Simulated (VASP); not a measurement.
# Ta2Ni (I4/mcm) in VASP: single point with r2SCAN

Aim: the single point of Ta2Ni with r2SCAN.

Everything below comes from runs of VASP 6.6.1. Logs are shortened: lines on timing, memory, paths and dates and some standing lists are left out, and cuts for length are marked.

**1. The cell of the first run**

Symmetry: I4/mcm, No. 140, tetragonal system. The conventional cell has a = 6.201 Å, b = 6.201 Å, c = 4.863 Å, α = 90.00°, β = 90.00°, γ = 90.00°. Ta (site symmetry m2m) has 4 Ni at 2.63 Å and 11 Ta at 2.79 to 3.30 Å within 3.5 Å. Ni (site symmetry 422) has 2 Ni at 2.43 Å and 8 Ta at 2.63 Å within 3.2 Å.

**2. Single point, r2SCAN**

POSCAR

```
Ta2Ni
1.0
    0.0000000000      0.0000000000      4.8628890000
    3.1003420000     -3.1003420000      2.4314450000
    3.1003420000      3.1003420000     -2.4314450000
Ta Ni
4 2
Direct
    0.6588000000      0.5000000000      0.8176000000
    0.1588000000      0.1824000000      0.5000000000
    0.3412000000      0.5000000000      0.1824000000
    0.8412000000      0.8176000000      0.5000000000
    0.2500000000      0.0000000000      0.0000000000
    0.7500000000      0.0000000000      0.0000000000
```

INCAR.step1

```
PREC = Accurate
ENCUT = 660
ISMEAR = 1
SIGMA = 0.0259
LREAL = F
LASPH = T
NELM = 120
NBANDS = 41
GGA = PE
ALGO = Normal
EDIFF = 1E-5
LWAVE = T
LCHARG = F
GGA_COMPAT = F
```

INCAR.step2

```
PREC = Accurate
ENCUT = 660
EDIFF = 1E-6
ISMEAR = 1
SIGMA = 0.0259
LREAL = F
LASPH = T
NELM = 120
ALGO = Normal
ISIF = 2
LWAVE = F
LCHARG = T
METAGGA = R2SCAN
LMIXTAU = T
LELF = T
LVHAR = T
NBANDS = 41
ISTART = 1
GGA_COMPAT = F
```

KPOINTS

```
regular mesh
0
Gamma
  7 7 7
```

Potentials or basis: VASP PAW PBE potentials, release 64 (Ta_pv, Ni).

Launch:

```console
$ cat potpaw_PBE.64/Ta_pv/POTCAR potpaw_PBE.64/Ni/POTCAR > POTCAR
$ cp INCAR.step1 INCAR
$ mpirun -np 1 vasp_std > vasp.out
$ cp INCAR.step2 INCAR
$ mpirun -np 1 vasp_std > vasp.out
```

OUTCAR:

```text
PREC = Accurate
   ENCUT = 660
   EDIFF = 1E-6
   ISMEAR = 1
   LREAL = F
   LASPH = T
   NELM = 120
   ISIF = 2
   METAGGA = R2SCAN
   ISTART = 1

 ion  position               nearest neighbor table
   1  0.659  0.500  0.818-   5 2.63   5 2.63   6 2.63   6 2.63   3 2.79   3 2.91   3 2.91   4 3.13
                             2 3.13   2 3.13   4 3.13   4 3.30   4 3.30   2 3.30   2 3.30
   2  0.159  0.182  0.500-   6 2.63   6 2.63   5 2.63   5 2.63   4 2.79   4 2.91   4 2.91   3 3.13
                             1 3.13   1 3.13   3 3.13   3 3.30   3 3.30   1 3.30   1 3.30
   3  0.341  0.500  0.182-   6 2.63   6 2.63   5 2.63   5 2.63   1 2.79   1 2.91   1 2.91   2 3.13
                             4 3.13   4 3.13   2 3.13   2 3.30   2 3.30   4 3.30   4 3.30
   4  0.841  0.818  0.500-   5 2.63   5 2.63   6 2.63   6 2.63   2 2.79   2 2.91   2 2.91   1 3.13
                             3 3.13   3 3.13   1 3.13   1 3.30   1 3.30   3 3.30   3 3.30
   5  0.250  0.000  0.000-   6 2.43   6 2.43   1 2.63   4 2.63   4 2.63   1 2.63   3 2.63   2 2.63
                             2 2.63   3 2.63
   6  0.750  0.000  0.000-   5 2.43   5 2.43   3 2.63   2 2.63   3 2.63   2 2.63   4 2.63   1 2.63
                             4 2.63   1 2.63

  LATTYP: Found a body centered tetragonal cell.
 ALAT       =     6.2006840000
 C/A-ratio  =     0.7842504150

  Lattice vectors:

 A1 = (   3.1003420000,  -3.1003420000,  -2.4314440000)
 A2 = (  -3.1003420000,   3.1003420000,  -2.4314450000)
 A3 = (   3.1003420000,   3.1003420000,   2.4314440000)

Analysis of symmetry for initial positions (statically):
=====================================================================
 Subroutine PRICEL returns:
 Original cell was already a primitive cell.

 Routine SETGRP: Setting up the symmetry group for a
 body centered tetragonal supercell.

 Subroutine GETGRP returns: Found 16 space group operations
 (whereof  8 operations were pure point group operations)
 out of a pool of 16 trial point group operations.

The static configuration has the point symmetry C_4h.
 The point group associated with its full space group is D_4h.

Analysis of symmetry for dynamics (positions and initial velocities):
=====================================================================
 Subroutine PRICEL returns:
 Original cell was already a primitive cell.

 Routine SETGRP: Setting up the symmetry group for a
 body centered tetragonal supercell.

 Subroutine GETGRP returns: Found 16 space group operations
 (whereof  8 operations were pure point group operations)
 out of a pool of 16 trial point group operations.

The dynamic configuration has the point symmetry C_4h.
 The point group associated with its full space group is D_4h.

 Subroutine INISYM returns: Found 16 space group operations
 (whereof  8 operations are pure point group operations),
 and found     1 'primitive' translations

----------------------------------------------------------------------------------------

                                     Primitive cell

  volume of cell :      93.4854

  direct lattice vectors                    reciprocal lattice vectors
     0.000000000  0.000000000  4.862889000     0.000000000  0.161272564  0.205639076
     3.100342000 -3.100342000  2.431445000     0.161272531 -0.161272531  0.000000000
     3.100342000  3.100342000 -2.431445000     0.161272531  0.161272531  0.000000000

  length of vectors
     4.862889000  5.013598091  5.013598091     0.261335549  0.228073800  0.228073800

  position of ions in fractional coordinates (direct lattice)
     0.658800000  0.500000000  0.817600000
     0.158800000  0.182400000  0.500000000
     0.341200000  0.500000000  0.182400000
     0.841200000  0.817600000  0.500000000
     0.250000000  0.000000000  0.000000000
     0.750000000  0.000000000  0.000000000

  ion indices of the primitive-cell ions
   primitive index   ion index
                 1           1
                 2           2
                 3           3
                 4           4
                 5           5
                 6           6

----------------------------------------------------------------------------------------

 KPOINTS: regular mesh

Automatic generation of k-mesh.
 Grid dimensions read from file:
 generate k-points for:    7    7    7

 Generating k-lattice:

  Cartesian coordinates                     Fractional coordinates (reciprocal lattice)
     0.000000000  0.023038938  0.029377011     0.142857143  0.000000000  0.000000000
     0.023038933 -0.023038933  0.000000000     0.000000000  0.142857143  0.000000000
     0.023038933  0.023038933  0.000000000     0.000000000  0.000000000  0.142857143

  Length of vectors
     0.037333650  0.032581971  0.032581971

  Shift w.r.t. Gamma in fractional coordinates (k-lattice)
     0.000000000  0.000000000  0.000000000

 Subroutine IBZKPT returns following result:
 ===========================================

 Found     40 irreducible k-points:

 Following reciprocal coordinates:
            Coordinates               Weight
  0.000000  0.000000  0.000000      1.000000
  0.142857 -0.000000  0.000000      8.000000
  0.285714 -0.000000  0.000000      8.000000
  0.428571 -0.000000  0.000000      8.000000
  0.000000  0.142857  0.000000      4.000000
  0.285714  0.142857  0.000000      8.000000
[... 16 lines left out ...]
 -0.285714  0.285714  0.142857      8.000000
  0.000000  0.428571  0.142857      8.000000
 [... further k-points ...]
   k-points           NKPTS =     40   k-points in BZ     NKDIM =     40   number of bands    NBANDS=     41
   number of dos      NEDOS =    301   number of ions     NIONS =      6
   total plane-waves  NPLWV =  74088
   dimension x,y,z NGX =    42 NGY =   42 NGZ =   42
   dimension x,y,z NGXF=    84 NGYF=   84 NGZF=   84
   ions per type =               4   2
   NGX,Y,Z   is equivalent  to a cutoff of  14.36, 13.93, 13.93 a.u.
   NGXF,Y,Z  is equivalent  to a cutoff of  28.72, 27.85, 27.85 a.u.
 SYSTEM =  unknown system
   PREC   = accura    normal or accurate (medium, high low for compatibility)
   ISTART =      1    job   : 0-new  1-cont  2-samecut
   ICHARG =      0    charge: 1-file 2-atom 10-const
   ISPIN  =      1    spin polarized calculation?
   LNONCOLLINEAR =      F non collinear calculations
   LSORBIT =      F    spin-orbit coupling
   LASPH  =      T    aspherical Exc in radial PAW
   ENCUT  =  660.0 eV  48.51 Ry    6.96 a.u.  10.19 10.50 10.50*2*pi/ulx,y,z
   NELM   =    120;   NELMIN=  2; NELMDL=  0     # of ELM steps
   EDIFF  = 0.1E-05   stopping-criterion for ELM
   LREAL  =      F    real-space projection
   EDIFFG = 0.1E-04   stopping-criterion for IOM
   NSW    =      0    number of steps for IOM
   IBRION =     -1    ionic relax: 0-MD 1-quasi-New 2-CG
   NFREE  =      0    steps in history (QN), initial steepest desc. (CG)
   ISIF   =      2    stress and relaxation
   ISYM   =      2    0-nonsym 1-usesym 2-fastsym
   POTIM  = 0.5000    time-step for ionic-motion
   TEBEG  =    0.0;   TEEND  =   0.0 temperature during run
   PSTRESS=    0.0 pullay stress
   NELECT =      64.0000    total number of electrons
   NUPDOWN=      -1.0000    fix difference up-down
   EMIN   =  10.00;   EMAX   =-10.00  energy-range for DOS
   EFERMI =   0.00;   METHOD = LEGACY
   ISMEAR =     1;   SIGMA  =   0.03  broadening in eV -4-tet -1-fermi 0-gaus
   EFERMI_NEDOS =   21; number of points for ismear=-14 and -15
   IALGO  =     38    algorithm
   IMIX   =      4    mixing-type and parameters
     AMIX     =   0.40;   BMIX     =  1.00
     AMIX_MAG =   1.60;   BMIX_MAG =  1.00
  volume/ion in A,a.u.               =      15.58       105.15
  Fermi-wavevector in a.u.,A,eV,Ry     =   1.442847  2.726586 28.324713  2.081808
  Thomas-Fermi vector in A             =   2.561321
   LORBIT       =      0    0 simple, 1 ext, 2 COOP (PROOUT), +10 PAW based schemes
   METAGGA = R2SCAN    functional components
   LHFCALC =     F    Hartree Fock is set to
   AEXX    =    0.0000 exact exchange contribution
   IVDW    =     0    specifies the selected vdW correction
   LEPSILON=     F    determine dielectric tensor
   LRPA    =     F    only Hartree local field effects (RPA)
 non-spin polarized calculation
 Methfessel and Paxton  Order N= 1 SIGMA  =   0.03
  energy-cutoff  :      660.00
  volume of cell :       93.49
 maximum number of plane-waves:      3623
 NGX is ok and might be reduce to    42
   NGX = 21   NGY = 21   NGZ = 21

 number of electron      63.9999996 magnetization

 Free energy of the ion-electron system (eV)
  ---------------------------------------------------
  ext. energy  EPLUGINS =         0.00000000
  ---------------------------------------------------
  free energy    TOTEN  =      -219.65371934 eV

  energy without entropy =     -219.65283117  energy(sigma->0) =     -219.65342328

 E-fermi :   6.6068     XC(G=0): -13.9682

 val. band max:        6.6031578882   @ k =  -0.2857   0.2857   0.0000
 cond. band min:       6.6089433475   @ k =   0.1429   0.4286   0.1429
 fundamental gap:      0.0057854593
 Fermi energy:         6.6067696270

 k-point     1 :       0.0000    0.0000    0.0000
  band No.  band energies     occupation
      1     -29.0938      2.00000
      2     -29.0742      2.00000
      3     -28.9563      2.00000
      4     -28.9563      2.00000
      5     -28.8760      2.00000
      6     -28.8760      2.00000
[... 33 lines left out ...]
     40      10.8506      0.00000
     41      11.2083      0.00000

 k-point     2 :       0.1429   -0.0000    0.0000
  band No.  band energies     occupation
      1     -29.1296      2.00000
      2     -29.0805      2.00000
      3     -29.0006      2.00000
      4     -28.9645      2.00000
      5     -28.8221      2.00000
      6     -28.8220      2.00000
[... 33 lines left out ...]
     40      10.8828      0.00000
     41      11.0514      0.00000

 k-point     3 :       0.2857   -0.0000    0.0000
  band No.  band energies     occupation
      1     -29.1774      2.00000
      2     -29.1293      2.00000
      3     -29.0182      2.00000
      4     -28.8873      2.00000
      5     -28.7685      2.00000
      6     -28.7578      2.00000
[... 33 lines left out ...]
     40      10.0344      0.00000
     41      10.8840      0.00000

 k-point     4 :       0.4286   -0.0000    0.0000
  band No.  band energies     occupation
      1     -29.1904      2.00000
      2     -29.1724      2.00000
      3     -28.9584      2.00000
      4     -28.8356      2.00000
      5     -28.7782      2.00000
      6     -28.7602      2.00000
[... 825 lines left out ...]
     40      10.1606      0.00000
     41      10.7423      0.00000

 k-point    23 :      -0.2857    0.2857    0.1429
  band No.  band energies     occupation
      1     -29.1979      2.00000
      2     -29.0396      2.00000
      3     -28.9972      2.00000
      4     -28.8784      2.00000
      5     -28.8440      2.00000
      6     -28.7868      2.00000
[... 33 lines left out ...]
     40      10.3699      0.00000
     41      11.2445      0.00000

 k-point    24 :       0.0000    0.4286    0.1429
  band No.  band energies     occupation
      1     -29.1297      2.00000
      2     -29.1139      2.00000
      3     -28.9231      2.00000
      4     -28.9134      2.00000
      5     -28.8768      2.00000
      6     -28.7882      2.00000
[... 33 lines left out ...]
     40      10.3550      0.00000
     41      11.0282      0.00000

 [... further k-points ...]
[... 5 lines left out ...]
  --------------------------------------------------------------------------------------
  -------------------------------------------------------------------------------------
  Total       -0.6366064     -0.6366064     -1.3918630      0.0000000      0.0000001      0.0000000
  in kB      -10.9103330    -10.9103330    -23.8541257      0.0000000      0.0000018      0.0000000
  external PRESSURE =     -15.2249306 kB  Pullay stress =       0.0000000 kB

 VOLUME and BASIS-vectors are now :
 -----------------------------------------------------------------------------
  energy-cutoff  :      660.00
  volume of cell :       93.49
      direct lattice vectors                 reciprocal lattice vectors
     0.000000000  0.000000000  4.862889000     0.000000000  0.161272564  0.205639076
     3.100342000 -3.100342000  2.431445000     0.161272531 -0.161272531  0.000000000
     3.100342000  3.100342000 -2.431445000     0.161272531  0.161272531  0.000000000

 POSITION                                       TOTAL-FORCE (eV/Angst)
 -----------------------------------------------------------------------------------
      4.08501      0.98467      2.43144         0.047276      0.047276     -0.000000
      2.11567      0.98467     -0.00000        -0.047276      0.047276     -0.000000
      2.11567     -0.98467      2.43144        -0.047276     -0.047276      0.000000
      4.08501     -0.98467      4.86289         0.047276     -0.047276      0.000000
      0.00000      0.00000      1.21572         0.000000     -0.000000      0.000000
      0.00000      0.00000      3.64717         0.000000     -0.000000      0.000000
 -----------------------------------------------------------------------------------
    total drift:                               -0.000000     -0.000000      0.000000

  FREE ENERGIE OF THE ION-ELECTRON SYSTEM (eV)
  ---------------------------------------------------
  free  energy   TOTEN  =      -219.6537193352 eV

  energy  without entropy=     -219.6528311700  energy(sigma->0) =     -219.65342328
```

Wall time 20 min (1 thread of Oxide Virtual Turin-like, shared host); peak memory 0.36 GiB.

Results:

```
Free energy            : -219.6537 eV
Pressure               : -1.5 GPa
Largest force          : 0.067 eV/Å
Band gap on the k mesh : zero (bands 32 and 33 overlap by 0.81 eV)
```

Forces on the atoms (eV/Å):
```
Ta   0.047  0.047  0.000
Ta  -0.047  0.047  0.000
Ta  -0.047 -0.047  0.000
Ta   0.047 -0.047  0.000
Ni   0.000  0.000  0.000
Ni   0.000  0.000  0.000
```

Caveat: the PAW data sets were made with another functional, which shifts forces and pressure a little; spin-orbit coupling is left out, which moves the levels of the heavy elements.
